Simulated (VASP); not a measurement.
# CO2 (P4_2/mnm) in VASP: single point with r2SCAN

Aim: the single point of CO2 with r2SCAN.

Everything below comes from runs of VASP 6.6.1. Logs are shortened: lines on timing, memory, paths and dates and some standing lists are left out, and cuts for length are marked.

## Step 1: The cell of the first run

The structure is tetragonal, space group P4_2/mnm (No. 136). Conventional cell: a = 4.227 Å, b = 4.227 Å, c = 4.688 Å, α = 90.00°, β = 90.00°, γ = 90.00°. C (site symmetry mmm) has 2 O at 1.16 Å within 1.6 Å. Within 1.6 Å of O (site symmetry m2m) lie 1 C at 1.16 Å.

## Step 2: Single point, r2SCAN

POSCAR

```
CO2
1.0
    8.4544255800      0.0000000000      0.0000000000
    0.0000000000      4.2272127900      0.0000000000
    0.0000000000      0.0000000000      4.6877715900
C O
4 8
Direct
    0.2500000000      0.5000000000      0.5000000000
    0.0000000000      0.0000000000      0.0000000000
    0.7500000000      0.5000000000      0.5000000000
    0.5000000000      0.0000000000      0.0000000000
    0.1529754067      0.6940491866      0.5000000000
    0.3470245933      0.3059508134      0.5000000000
    0.0970245933      0.1940491866      0.0000000000
    0.4029754067      0.8059508134      0.0000000000
    0.6529754067      0.6940491866      0.5000000000
    0.8470245933      0.3059508134      0.5000000000
    0.5970245933      0.1940491866      0.0000000000
    0.9029754067      0.8059508134      0.0000000000
```

INCAR.step1

```
SYSTEM = CO2
PREC     = Accurate       ! precision mode
ENCUT    = 520            ! plane-wave cutoff, eV
ISMEAR   = 0              ! smearing method
SIGMA    = 0.01           ! smearing width, eV
LREAL    = .FALSE.        ! projectors in reciprocal space
LASPH    = .TRUE.         ! aspherical terms in the spheres
NELM     = 60             ! most SCF steps
NBANDS   = 44             ! bands
GGA      = PE             ! functional
ALGO     = Normal         ! electronic algorithm
EDIFF    = 1E-4           ! SCF threshold, eV
LWAVE    = .TRUE.         ! write WAVECAR
LCHARG   = .FALSE.        ! write CHGCAR
LUSENCCL = .FALSE.
```

INCAR.step2

```
SYSTEM = CO2
PREC     = Accurate       ! precision mode
ENCUT    = 520            ! plane-wave cutoff, eV
EDIFF    = 1E-6           ! SCF threshold, eV
ISMEAR   = 0              ! smearing method
SIGMA    = 0.01           ! smearing width, eV
LREAL    = .FALSE.        ! projectors in reciprocal space
LASPH    = .TRUE.         ! aspherical terms in the spheres
NELM     = 60             ! most SCF steps
ALGO     = Normal         ! electronic algorithm
ISIF     = 2              ! what is computed and relaxed
LWAVE    = .FALSE.        ! write WAVECAR
LCHARG   = .FALSE.        ! write CHGCAR
METAGGA  = R2SCAN         ! meta-GGA
LMIXTAU  = .TRUE.       
NBANDS   = 44             ! bands
ISTART   = 1            
LUSENCCL = .FALSE.
```

KPOINTS

```
regular mesh
0
G
  1 2 2
  0 0 0
```

Potentials or basis: VASP PAW PBE potentials, release 64 (C, O).

The run is started by

```bash
> cat potpaw_PBE.64/C/POTCAR potpaw_PBE.64/O/POTCAR > POTCAR
> cp INCAR.step1 INCAR
> mpirun -np 1 vasp_std > vasp.out
> cp INCAR.step2 INCAR
> mpirun -np 1 vasp_std > vasp.out
```

OUTCAR:

```text
SYSTEM = CO2
   PREC = Accurate
   ENCUT = 520
   EDIFF = 1E-6
   ISMEAR = 0
   LREAL = .FALSE.
   LASPH = .TRUE.
   NELM = 60
   ISIF = 2
   METAGGA = R2SCAN
   ISTART = 1

 ion  position               nearest neighbor table
   1  0.250  0.500  0.500-   5 1.16   6 1.16
   2  0.000  0.000  0.000-   7 1.16  12 1.16
   3  0.750  0.500  0.500-   9 1.16  10 1.16
   4  0.500  0.000  0.000-   8 1.16  11 1.16
   5  0.153  0.694  0.500-   1 1.16
   6  0.347  0.306  0.500-   1 1.16
   7  0.097  0.194  0.000-   2 1.16
   8  0.403  0.806  0.000-   4 1.16
   9  0.653  0.694  0.500-   3 1.16
  10  0.847  0.306  0.500-   3 1.16
  11  0.597  0.194  0.000-   4 1.16
  12  0.903  0.806  0.000-   2 1.16

  LATTYP: Found a simple orthorhombic cell.
 ALAT       =     4.2272127900
 B/A-ratio  =     1.1089509383
 C/A-ratio  =     2.0000000000

  Lattice vectors:

 A1 = (   0.0000000000,   4.2272127900,   0.0000000000)
 A2 = (   0.0000000000,   0.0000000000,   4.6877715900)
 A3 = (   8.4544255800,   0.0000000000,   0.0000000000)

Analysis of symmetry for initial positions (statically):
=====================================================================
 Subroutine PRICEL returns following result:

  LATTYP: Found a simple tetragonal cell.
 ALAT       =     4.2272127900
 C/A-ratio  =     1.1089509383

  Lattice vectors:

 A1 = (   4.2272127900,   0.0000000000,   0.0000000000)
 A2 = (   0.0000000000,   4.2272127900,   0.0000000000)
 A3 = (   0.0000000000,   0.0000000000,   4.6877715900)

   2 primitive cells build up your supercell.

 Routine SETGRP: Setting up the symmetry group for a
 simple orthorhombic supercell.

 Subroutine GETGRP returns: Found  8 space group operations
 (whereof  4 operations were pure point group operations)
 out of a pool of  8 trial point group operations.

The static configuration has the point symmetry C_2h.
 The point group associated with its full space group is D_2h.

Analysis of symmetry for dynamics (positions and initial velocities):
=====================================================================
 Subroutine PRICEL returns following result:

  LATTYP: Found a simple tetragonal cell.
 ALAT       =     4.2272127900
 C/A-ratio  =     1.1089509383

  Lattice vectors:

 A1 = (   4.2272127900,   0.0000000000,   0.0000000000)
 A2 = (   0.0000000000,   4.2272127900,   0.0000000000)
 A3 = (   0.0000000000,   0.0000000000,   4.6877715900)

   2 primitive cells build up your supercell.

 Routine SETGRP: Setting up the symmetry group for a
 simple orthorhombic supercell.

 Subroutine GETGRP returns: Found  8 space group operations
 (whereof  4 operations were pure point group operations)
 out of a pool of  8 trial point group operations.

The dynamic configuration has the point symmetry C_2h.
 The point group associated with its full space group is D_2h.

 Subroutine INISYM returns: Found  8 space group operations
 (whereof  4 operations are pure point group operations),
 and found     2 'primitive' translations

----------------------------------------------------------------------------------------

                                     Primitive cell

  volume of cell :      83.7673

  direct lattice vectors                    reciprocal lattice vectors
     4.227212790  0.000000000  0.000000000     0.236562494  0.000000000  0.000000000
     0.000000000  4.227212790  0.000000000     0.000000000  0.236562494  0.000000000
     0.000000000  0.000000000  4.687771590     0.000000000  0.000000000  0.213320974

  length of vectors
     4.227212790  4.227212790  4.687771590     0.236562494  0.236562494  0.213320974

  position of ions in fractional coordinates (direct lattice)
     0.500000000  0.500000000  0.500000000
     0.000000000  0.000000000  0.000000000
     0.305950813  0.694049187  0.500000000
     0.694049187  0.305950813  0.500000000
     0.194049187  0.194049187  0.000000000
     0.805950813  0.805950813  0.000000000

  ion indices of the primitive-cell ions
   primitive index   ion index
                 1           1
                 2           2
                 3           5
                 4           6
                 5           7
                 6           8

----------------------------------------------------------------------------------------

 KPOINTS: regular mesh

Automatic generation of k-mesh.
 Grid dimensions read from file:
 generate k-points for:    1    2    2

 Generating k-lattice:

  Cartesian coordinates                     Fractional coordinates (reciprocal lattice)
     0.118281247  0.000000000  0.000000000     1.000000000  0.000000000  0.000000000
     0.000000000  0.118281247  0.000000000     0.000000000  0.500000000  0.000000000
     0.000000000  0.000000000  0.106660487     0.000000000  0.000000000  0.500000000

  Length of vectors
     0.118281247  0.118281247  0.106660487

  Shift w.r.t. Gamma in fractional coordinates (k-lattice)
     0.000000000  0.000000000  0.000000000

 Subroutine IBZKPT returns following result:
 ===========================================

 Found      4 irreducible k-points:

 Following reciprocal coordinates:
            Coordinates               Weight
  0.000000  0.000000  0.000000      1.000000
  0.000000  0.500000  0.000000      1.000000
  0.000000  0.000000  0.500000      1.000000
  0.000000  0.500000  0.500000      1.000000
   k-points           NKPTS =      4   k-points in BZ     NKDIM =      4   number of bands    NBANDS=     44
   number of dos      NEDOS =    301   number of ions     NIONS =     12
   total plane-waves  NPLWV =  73728
   dimension x,y,z NGX =    64 NGY =   32 NGZ =   36
   dimension x,y,z NGXF=   128 NGYF=   64 NGZF=   72
   ions per type =               4   8
   NGX,Y,Z   is equivalent  to a cutoff of  12.58, 12.58, 12.77 a.u.
   NGXF,Y,Z  is equivalent  to a cutoff of  25.17, 25.17, 25.53 a.u.
 SYSTEM =  CO2
   PREC   = accura    normal or accurate (medium, high low for compatibility)
   ISTART =      1    job   : 0-new  1-cont  2-samecut
   ICHARG =      0    charge: 1-file 2-atom 10-const
   ISPIN  =      1    spin polarized calculation?
   LNONCOLLINEAR =      F non collinear calculations
   LSORBIT =      F    spin-orbit coupling
   LASPH  =      T    aspherical Exc in radial PAW
   ENCUT  =  520.0 eV  38.22 Ry    6.18 a.u.  15.72  7.86  8.72*2*pi/ulx,y,z
   NELM   =     60;   NELMIN=  2; NELMDL=  0     # of ELM steps
   EDIFF  = 0.1E-05   stopping-criterion for ELM
   LREAL  =      F    real-space projection
   EDIFFG = 0.1E-04   stopping-criterion for IOM
   NSW    =      0    number of steps for IOM
   IBRION =     -1    ionic relax: 0-MD 1-quasi-New 2-CG
   NFREE  =      0    steps in history (QN), initial steepest desc. (CG)
   ISIF   =      2    stress and relaxation
   ISYM   =      2    0-nonsym 1-usesym 2-fastsym
   POTIM  = 0.5000    time-step for ionic-motion
   TEBEG  =    0.0;   TEEND  =   0.0 temperature during run
   PSTRESS=    0.0 pullay stress
   NELECT =      64.0000    total number of electrons
   NUPDOWN=      -1.0000    fix difference up-down
   EMIN   =  10.00;   EMAX   =-10.00  energy-range for DOS
   EFERMI =   0.00;   METHOD = LEGACY
   ISMEAR =     0;   SIGMA  =   0.01  broadening in eV -4-tet -1-fermi 0-gaus
   EFERMI_NEDOS =   21; number of points for ismear=-14 and -15
   IALGO  =     38    algorithm
   IMIX   =      4    mixing-type and parameters
     AMIX     =   0.40;   BMIX     =  1.00
     AMIX_MAG =   1.60;   BMIX_MAG =  1.00
  volume/ion in A,a.u.               =      13.96        94.21
  Fermi-wavevector in a.u.,A,eV,Ry     =   1.187864  2.244737 19.198094  1.411020
  Thomas-Fermi vector in A             =   2.324006
   LORBIT       =      0    0 simple, 1 ext, 2 COOP (PROOUT), +10 PAW based schemes
   METAGGA = R2SCAN    functional components
   LHFCALC =     F    Hartree Fock is set to
   AEXX    =    0.0000 exact exchange contribution
   IVDW    =     0    specifies the selected vdW correction
   LEPSILON=     F    determine dielectric tensor
   LRPA    =     F    only Hartree local field effects (RPA)
 non-spin polarized calculation
 Gauss-broadening in eV      SIGMA  =   0.01
  energy-cutoff  :      520.00
  volume of cell :      167.53
 maximum number of plane-waves:      4548
 NGX is ok and might be reduce to    64
   NGX = 31   NGY = 15   NGZ = 17

 number of electron      64.0000042 magnetization

 Free energy of the ion-electron system (eV)
  ---------------------------------------------------
  ext. energy  EPLUGINS =         0.00000000
  ---------------------------------------------------
  free energy    TOTEN  =      -102.93375740 eV

  energy without entropy =     -102.93375740  energy(sigma->0) =     -102.93375740

 E-fermi :  -3.4809     XC(G=0):  -8.5691

 val. band max:       -3.6103479566   @ k =   0.0000   0.5000   0.5000
 cond. band min:       3.6217281960   @ k =   0.0000   0.0000   0.0000
 fundamental gap:      7.2320761526
 Fermi energy:        -3.4808603070

 k-point     1 :       0.0000    0.0000    0.0000
  band No.  band energies     occupation
      1     -25.7053      2.00000
      2     -25.5255      2.00000
      3     -25.5255      2.00000
      4     -25.4144      2.00000
      5     -24.4409      2.00000
      6     -24.4409      2.00000
[... 36 lines left out ...]
     43       6.5032      0.00000
     44       7.9215      0.00000

 k-point     2 :       0.0000    0.5000    0.0000
  band No.  band energies     occupation
      1     -25.5255      2.00000
      2     -25.5255      2.00000
      3     -25.4829      2.00000
      4     -25.4829      2.00000
      5     -24.4817      2.00000
      6     -24.4817      2.00000
[... 36 lines left out ...]
     43       7.0695      0.00000
     44       7.0695      0.00000

 k-point     3 :       0.0000    0.0000    0.5000
  band No.  band energies     occupation
      1     -25.5604      2.00000
      2     -25.5604      2.00000
      3     -25.5179      2.00000
      4     -25.5179      2.00000
      5     -24.4469      2.00000
      6     -24.4469      2.00000
[... 36 lines left out ...]
     43       7.0388      0.00000
     44       7.0388      0.00000

 k-point     4 :       0.0000    0.5000    0.5000
  band No.  band energies     occupation
      1     -25.5179      2.00000
      2     -25.5179      2.00000
      3     -25.4807      2.00000
      4     -25.4807      2.00000
      5     -24.4804      2.00000
      6     -24.4804      2.00000
[... 36 lines left out ...]
     43       8.6137      0.00000
     44       8.6137      0.00000

------------------------ aborting loop because EDIFF is reached ----------------------------------------

  FORCE on cell =-STRESS in cart. coord.  units (eV):
  Direction    XX          YY          ZZ          XY          YZ          ZX
  --------------------------------------------------------------------------------------
  -------------------------------------------------------------------------------------
  Total        3.7138185      3.7138402      0.0061326     -0.0000000      0.0000000      0.0000000
  in kB       35.5162089     35.5164164      0.0586474     -0.0000000      0.0000000      0.0000000
  external PRESSURE =      23.6970909 kB  Pullay stress =       0.0000000 kB

 VOLUME and BASIS-vectors are now :
 -----------------------------------------------------------------------------
  energy-cutoff  :      520.00
  volume of cell :      167.53
      direct lattice vectors                 reciprocal lattice vectors
     8.454425580  0.000000000  0.000000000     0.118281247  0.000000000  0.000000000
     0.000000000  4.227212790  0.000000000     0.000000000  0.236562494  0.000000000
     0.000000000  0.000000000  4.687771590     0.000000000  0.000000000  0.213320974

 POSITION                                       TOTAL-FORCE (eV/Angst)
 -----------------------------------------------------------------------------------
      2.11361      2.11361      2.34389         0.000000     -0.000000      0.000000
      0.00000      0.00000      0.00000         0.000000      0.000000      0.000000
      6.34082      2.11361      2.34389         0.000000     -0.000000      0.000000
      4.22721      0.00000      0.00000         0.000000      0.000000     -0.000000
      1.29332      2.93389      2.34389        -0.560561      0.560550      0.000000
      2.93389      1.29332      2.34389         0.560561     -0.560550      0.000000
      0.82029      0.82029      0.00000         0.560561      0.560550     -0.000000
      3.40693      3.40693      0.00000        -0.560561     -0.560550     -0.000000
      5.52053      2.93389      2.34389        -0.560561      0.560550      0.000000
      7.16111      1.29332      2.34389         0.560561     -0.560550      0.000000
      5.04750      0.82029      0.00000         0.560561      0.560550     -0.000000
      7.63414      3.40693      0.00000        -0.560561     -0.560550      0.000000
 -----------------------------------------------------------------------------------
    total drift:                               -0.000000      0.000000     -0.000000

  FREE ENERGIE OF THE ION-ELECTRON SYSTEM (eV)
  ---------------------------------------------------
  free  energy   TOTEN  =      -102.9337573993 eV

  energy  without entropy=     -102.9337573993  energy(sigma->0) =     -102.93375740
```

Run time: 50 s. Hardware: 1 × NVIDIA H100 80GB with 1 thread of AMD EPYC 7R13 (Zen 3), shared host; peak memory 1.3 GiB.

What came out:

- Free energy: -102.9338 eV
- Pressure: 2.4 GPa
- Largest force: 0.793 eV/Å
- Band gap on the k mesh: 7.23 eV

Forces on the atoms (eV/Å):
```
C    0.000  0.000  0.000
C    0.000  0.000  0.000
C    0.000  0.000  0.000
C    0.000  0.000  0.000
O   -0.561  0.561  0.000
O    0.561 -0.561  0.000
O    0.561  0.561  0.000
O   -0.561 -0.561  0.000
O   -0.561  0.561  0.000
O    0.561 -0.561  0.000
O    0.561  0.561  0.000
O   -0.561 -0.561  0.000
```

Levels at points of the mesh, in eV from the valence-band top:
| k point | band 28 | band 29 | band 30 | band 31 | band 32 | band 33 | band 34 | band 35 | band 36 | band 37 |
| --- | --- | --- | --- | --- | --- | --- | --- | --- | --- | --- |
| (0.00, 0.00, 0.00) | -0.53 | -0.49 | -0.49 | -0.48 | -0.48 | 7.23 | 8.28 | 8.70 | 8.70 | 8.90 |
| (0.00, 0.50, 0.00) | -0.53 | -0.49 | -0.49 | 0.00 | 0.00 | 8.90 | 8.90 | 9.04 | 9.04 | 9.07 |
| (0.00, 0.00, 0.50) | -0.89 | -0.48 | -0.48 | -0.26 | -0.26 | 8.68 | 8.68 | 8.77 | 8.77 | 8.84 |
| (0.00, 0.50, 0.50) | -0.52 | -0.26 | -0.26 | 0.00 | 0.00 | 8.49 | 8.49 | 8.77 | 8.77 | 9.18 |

Caveat: the k points lie up to 0.74 Å⁻¹ apart; the PAW data sets were made with another functional, which shifts forces and pressure a little. r2SCAN opens gaps a little over a GGA but as a rule still falls short of measured ones.
